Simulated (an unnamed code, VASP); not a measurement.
## ScIr3C in two plane-wave programs

One calculation is typed for both programs; each brings its own data sets. How far apart do they land? The cell is taken from a series of runs on this material, whose earlier steps may have relaxed, scaled, displaced or heated it; both programs get it as it stands.

Method: plane waves, with VASP 6.6.1 beside it; PBEsol, in the unnamed code.

**1. The starting structure**

Symmetry: Pm-3m, No. 221, cubic system. Conventional cell: a = 4.585 Å, b = 4.585 Å, c = 4.585 Å, α = 90.00°, β = 90.00°, γ = 90.00°. Sc has 6 Ir at 2.29 Å nearest. Nearest to Ir lie 2 Sc at 2.29 Å. Nearest to C lie 12 Ir at 3.24 Å. Farther neighbours are not listed.

**2. VASP: zone-centre phonons, PBEsol**

Second derivatives magnify differences that forces hide, and they need a tight electronic threshold.

Lines of VASP's logs that name or quote its potential files are left out.

The input, INCAR:

```
SYSTEM = ScIr3C
PREC = Accurate
ENCUT = 600
EDIFF = 1E-08
NELM = 120
ISMEAR = 1
SIGMA = 0.2
LREAL = .FALSE.
ALGO = Normal
GGA = PS
NBANDS = 27
LASPH = .TRUE.
LORBIT = 11
LWAVE = .FALSE.
LCHARG = .FALSE.
ISIF = 2
IBRION = 8
GGA_COMPAT = .FALSE.
KPAR = 2
```

The input, POSCAR:

```
ScIr3C
1.0
    4.5845517381      0.0000000000      0.0000000000
    0.0000000000      4.5845517381      0.0000000000
    0.0000000000      0.0000000000      4.5845517381
Sc Ir C
1 3 1
Direct
    0.0000000000      0.0000000000      0.0000000000
    0.5000000000      0.0000000000      0.0000000000
    0.0000000000      0.5000000000      0.0000000000
    0.0000000000      0.0000000000      0.5000000000
    0.5000000000      0.5000000000      0.5000000000
```

The input, KPOINTS:

```
Automatic mesh
0
Gamma
8 8 8
0 0 0
```

PAW data sets: Sc_sv, Ir and C (PBE family, release 64).

Run with:

```sh
$ mpirun -np 2 vasp_std
```

Numbers of over 12 decimals in the logs are rounded to 6 here.

What it wrote:

```text
[banner, memory and clock lines left out]
running    2 mpi-ranks, on    1 nodes
 distrk:  each k-point on    1 cores,    2 groups
 distr:  one band on    1 cores,    1 groups

 POSCAR found type information on POSCAR ScIrC
 POSCAR found :  3 types and       5 ions
|                                                                             |
|               ----> ADVICE to this user running VASP <----                  |
|                                                                             |
|     You enforced a specific xc type in the INCAR file but a different       |
|     [... a line on the potential file left out ...]
|     I HOPE YOU KNOW WHAT YOU ARE DOING!                                     |
|                                                                             |

 LDA part: xc-table for (Slater+PW92), standard interpolation
 POSCAR, INCAR and KPOINTS ok, starting setup
 FFT: planning ... GRIDC
 FFT: planning ... GRID_SOFT
 FFT: planning ... GRID
 WAVECAR not read
 entering main loop
       N       E                     dE             d eps       ncg     rms          rms(c)
DAV:   1     0.460983212961E+03    0.46098E+03   -0.19724E+04  1890   0.171E+03
DAV:   2     0.188539765334E+02   -0.44213E+03   -0.43162E+03  1890   0.481E+02
DAV:   3    -0.280185725523E+02   -0.46873E+02   -0.44638E+02  2877   0.143E+02
DAV:   4    -0.313080988367E+02   -0.32895E+01   -0.31348E+01  2948   0.442E+01
DAV:   5    -0.314668424889E+02   -0.15874E+00   -0.15518E+00  2856   0.756E+00    0.265E+01
DAV:   6    -0.302811011355E+02    0.11857E+01   -0.64626E+00  3516   0.172E+01    0.140E+01
DAV:   7    -0.303331673834E+02   -0.52066E-01   -0.23848E+00  3289   0.124E+01    0.604E+00
DAV:   8    -0.301476502444E+02    0.18552E+00   -0.16150E+00  3173   0.688E+00    0.279E+00
DAV:   9    -0.300632090941E+02    0.84441E-01   -0.37519E-01  3210   0.434E+00    0.794E-01
DAV:  10    -0.300626110838E+02    0.59801E-03   -0.30327E-02  2753   0.129E+00    0.129E-01
DAV:  11    -0.300621960193E+02    0.41506E-03   -0.30729E-03  2948   0.446E-01    0.488E-02
DAV:  12    -0.300622122614E+02   -0.16242E-04   -0.28187E-04  2429   0.109E-01    0.215E-02
DAV:  13    -0.300622139681E+02   -0.17067E-05   -0.31290E-05  2826   0.492E-02    0.511E-03
DAV:  14    -0.300622147249E+02   -0.75675E-06   -0.19827E-06  2773   0.104E-02    0.287E-03
DAV:  15    -0.300622144434E+02    0.28143E-06   -0.41956E-07  3219   0.660E-03    0.515E-04
DAV:  16    -0.300622143755E+02    0.67988E-07   -0.21507E-08  1818   0.949E-04    0.414E-04
DAV:  17    -0.300622143706E+02    0.48894E-08   -0.40337E-09  1188   0.611E-04
   1 F= -.30062214E+02 E0= -.30061439E+02  d E =-.232482E-02
 Linear response reoptimize wavefunctions to high precision
DAV:   1    -0.300622143736E+02   -0.30482E-08   -0.12876E-09  1245   0.349E-04
DAV:   2    -0.300622143737E+02   -0.12051E-09   -0.53528E-10  1164   0.293E-04
DAV:   3    -0.300622143737E+02   -0.13188E-10   -0.30641E-10  1161   0.178E-04
 Linear response DOF=           4
 Linear response progress:
  Degree of freedom:   1/  4
       N       E                     dE             d eps       ncg     rms          rms(c)
RMM:   1    -0.773076332794E+00   -0.77308E+00   -0.70405E+01  4276   0.110E+02
RMM:   2    -0.752034943471E+00    0.21041E-01   -0.36630E-01  6371   0.375E+00    0.165E-01
RMM:   3    -0.753229183705E+00   -0.11942E-02   -0.24779E-02  7176   0.912E-01    0.614E-02
RMM:   4    -0.752989945583E+00    0.23924E-03   -0.35830E-03  8195   0.288E-01    0.323E-02
RMM:   5    -0.752846854913E+00    0.14309E-03   -0.61256E-04  8579   0.979E-02    0.137E-02
RMM:   6    -0.752846469621E+00    0.38529E-06   -0.11601E-04  8104   0.415E-02    0.134E-02
RMM:   7    -0.752859544017E+00   -0.13074E-04   -0.65623E-05  7626   0.241E-02    0.377E-03
RMM:   8    -0.752882655316E+00   -0.23111E-04   -0.26784E-05  8840   0.140E-02    0.892E-04
RMM:   9    -0.752890922342E+00   -0.82670E-05   -0.10519E-05  9017   0.646E-03    0.751E-04
RMM:  10    -0.752900912636E+00   -0.99903E-05   -0.52364E-06  8633   0.349E-03    0.350E-04
RMM:  11    -0.752907044287E+00   -0.61317E-05   -0.33307E-06  8684   0.239E-03    0.158E-04
RMM:  12    -0.752910473027E+00   -0.34287E-05   -0.16003E-06  8447   0.166E-03    0.770E-05
RMM:  13    -0.752911259183E+00   -0.78616E-06   -0.11122E-06  9230   0.111E-03    0.370E-05
RMM:  14    -0.752911769738E+00   -0.51055E-06   -0.46385E-07  8977   0.849E-04    0.245E-05
[...]
RMM:  18    -0.752911976153E+00    0.37176E-07   -0.69256E-08  9784   0.402E-04    0.618E-06
RMM:  19    -0.752912014270E+00   -0.38118E-07   -0.15709E-08  8993   0.370E-04    0.299E-06
RMM:  20    -0.752912027630E+00   -0.13359E-07    0.10691E-07  9852   0.333E-04    0.497E-06
RMM:  21    -0.752911982857E+00    0.44773E-07    0.54920E-08  8972   0.323E-04    0.126E-05
RMM:  22    -0.752912003763E+00   -0.20906E-07    0.75479E-08  8965   0.303E-04    0.998E-06
RMM:  23    -0.752912033654E+00   -0.29891E-07    0.59698E-08  9347   0.294E-04    0.563E-06
RMM:  24    -0.752912049798E+00   -0.16144E-07    0.90704E-08  9780   0.277E-04    0.450E-06
RMM:  25    -0.752912054302E+00   -0.45045E-08    0.48214E-08  9597   0.268E-04    0.413E-06
 first order change of Fermi-energy  -0.11247E-03
 force on displaced ion       1 direction 1 : -20.812   0.000  -0.000
 Linear response progress:
  Degree of freedom:   2/  4
       N       E                     dE             d eps       ncg     rms          rms(c)
RMM:   1    -0.205762721638E+00   -0.20576E+00   -0.15222E-01  8371   0.477E+00
RMM:   2    -0.205580934046E+00    0.18179E-03   -0.14346E-02  5642   0.809E-01    0.118E-01
RMM:   3    -0.206113285046E+00   -0.53235E-03   -0.31538E-03  6812   0.329E-01    0.737E-02
RMM:   4    -0.206392852002E+00   -0.27957E-03   -0.51398E-04  7325   0.111E-01    0.316E-02
RMM:   5    -0.206623437264E+00   -0.23059E-03   -0.10568E-04  7320   0.526E-02    0.483E-03
RMM:   6    -0.206637013888E+00   -0.13577E-04   -0.17673E-05  7726   0.181E-02    0.481E-03
RMM:   7    -0.206649703171E+00   -0.12689E-04   -0.25777E-06  7168   0.817E-03    0.182E-03
RMM:   8    -0.206652241943E+00   -0.25388E-05   -0.44842E-07  7588   0.371E-03    0.102E-03
RMM:   9    -0.206655531370E+00   -0.32894E-05   -0.22401E-07  7752   0.200E-03    0.474E-04
RMM:  10    -0.206656799445E+00   -0.12681E-05   -0.10714E-07  7644   0.136E-03    0.225E-04
RMM:  11    -0.206656986886E+00   -0.18744E-06   -0.45459E-08  8133   0.539E-04    0.463E-05
RMM:  12    -0.206656877646E+00    0.10924E-06   -0.34028E-08  8595   0.367E-04    0.193E-05
RMM:  13    -0.206656854798E+00    0.22848E-07   -0.36449E-08  8763   0.255E-04    0.712E-06
RMM:  14    -0.206656855707E+00   -0.90958E-09   -0.28984E-08  9115   0.229E-04    0.297E-06
 first order change of Fermi-energy   0.25660E-03
 force on displaced ion       2 direction 1 : -25.458   0.000  -0.000
 Linear response progress:
  Degree of freedom:   3/  4
       N       E                     dE             d eps       ncg     rms          rms(c)
RMM:   1    -0.204613462629E+00   -0.20461E+00   -0.17319E-01 13237   0.265E+00
RMM:   2    -0.202953660629E+00    0.16598E-02   -0.11118E-02 10436   0.657E-01    0.668E-02
RMM:   3    -0.203156028082E+00   -0.20237E-03   -0.22273E-03 11735   0.241E-01    0.421E-02
RMM:   4    -0.203146467453E+00    0.95606E-05   -0.41189E-04 12414   0.816E-02    0.202E-02
RMM:   5    -0.203155912998E+00   -0.94455E-05   -0.79022E-05 11796   0.439E-02    0.138E-02
RMM:   6    -0.203158927656E+00   -0.30147E-05   -0.10583E-05 11143   0.204E-02    0.258E-03
RMM:   7    -0.203171842661E+00   -0.12915E-04   -0.61416E-06 13566   0.935E-03    0.197E-03
RMM:   8    -0.203173420304E+00   -0.15776E-05   -0.71826E-07 13108   0.305E-03    0.980E-04
RMM:   9    -0.203172684010E+00    0.73629E-06   -0.33676E-07 12687   0.183E-03    0.537E-04
RMM:  10    -0.203171753376E+00    0.93063E-06   -0.16270E-07 11593   0.109E-03    0.483E-04
RMM:  11    -0.203170781601E+00    0.97178E-06   -0.97175E-08 11553   0.719E-04    0.129E-04
RMM:  12    -0.203170333240E+00    0.44836E-06   -0.22374E-08 14219   0.484E-04    0.439E-05
RMM:  13    -0.203170192800E+00    0.14044E-06   -0.11917E-07 14289   0.304E-04    0.126E-05
RMM:  14    -0.203170175402E+00    0.17399E-07   -0.17314E-07 14403   0.277E-04    0.428E-06
RMM:  15    -0.203170183029E+00   -0.76274E-08   -0.12257E-07 15349   0.249E-04    0.215E-06
RMM:  16    -0.203170182614E+00    0.41556E-09   -0.20414E-07 15311   0.245E-04    0.198E-06
RMM:  17    -0.203170183671E+00   -0.10578E-08   -0.65008E-08 14404   0.244E-04    0.128E-06
 first order change of Fermi-energy   0.12219E-03
 force on displaced ion       2 direction 2 :   0.000   6.205   0.000
 Linear response progress:
  Degree of freedom:   4/  4
       N       E                     dE             d eps       ncg     rms          rms(c)
RMM:   1    -0.956157438676E-01   -0.95616E-01   -0.22323E-02  6523   0.111E+00
RMM:   2    -0.921749914134E-01    0.34408E-02   -0.25127E-03  6442   0.268E-01    0.944E-02
RMM:   3    -0.913470622608E-01    0.82793E-03   -0.42348E-04  6687   0.808E-02    0.364E-02
RMM:   4    -0.909443932950E-01    0.40267E-03   -0.90881E-05  7023   0.380E-02    0.868E-03
RMM:   5    -0.909402613024E-01    0.41320E-05   -0.17777E-05  6734   0.193E-02    0.730E-03
RMM:   6    -0.909299535340E-01    0.10308E-04   -0.84079E-06  6926   0.115E-02    0.123E-03
RMM:   7    -0.909341119552E-01   -0.41584E-05   -0.37919E-06  8138   0.444E-03    0.827E-04
RMM:   8    -0.909337863662E-01    0.32559E-06   -0.15135E-06  8015   0.154E-03    0.587E-04
RMM:   9    -0.909327181811E-01    0.10682E-05   -0.56539E-07  7175   0.919E-04    0.131E-04
RMM:  10    -0.909322264670E-01    0.49171E-06   -0.36561E-07  8094   0.470E-04    0.753E-05
RMM:  11    -0.909321980060E-01    0.28461E-07   -0.14991E-07  7972   0.224E-04    0.255E-05
RMM:  12    -0.909321357063E-01    0.62300E-07   -0.66785E-08  8066   0.162E-04    0.795E-06
RMM:  13    -0.909321101638E-01    0.25543E-07   -0.44692E-08  8918   0.110E-04    0.330E-06
RMM:  14    -0.909321038555E-01    0.63083E-08    0.21915E-09  8939   0.974E-05    0.102E-06
 first order change of Fermi-energy  -0.39332E-03
 force on displaced ion       5 direction 1 :   4.980  -0.000  -0.000
 Linear response finished
```

Hardware: 2 MPI ranks of Intel Xeon 6975P-C (Granite Rapids), shared host.

(Part 1 of 3 ends here.)

[Lines on the potential files, build, host, timing and source positions are cut from VASP's logs without a mark.]

[Logs are printed without paths, hosts, clocks, repeated set-up lines and the standing remarks that a program may print on its own settings, such as how far it seeks lower states.]

[Hosts, paths, dates, database ids (printed as entryN), source tags and the programs' standing remarks are cut or masked in the printed files.]

[VASP runs that did not converge can be left out without a line of their own.]
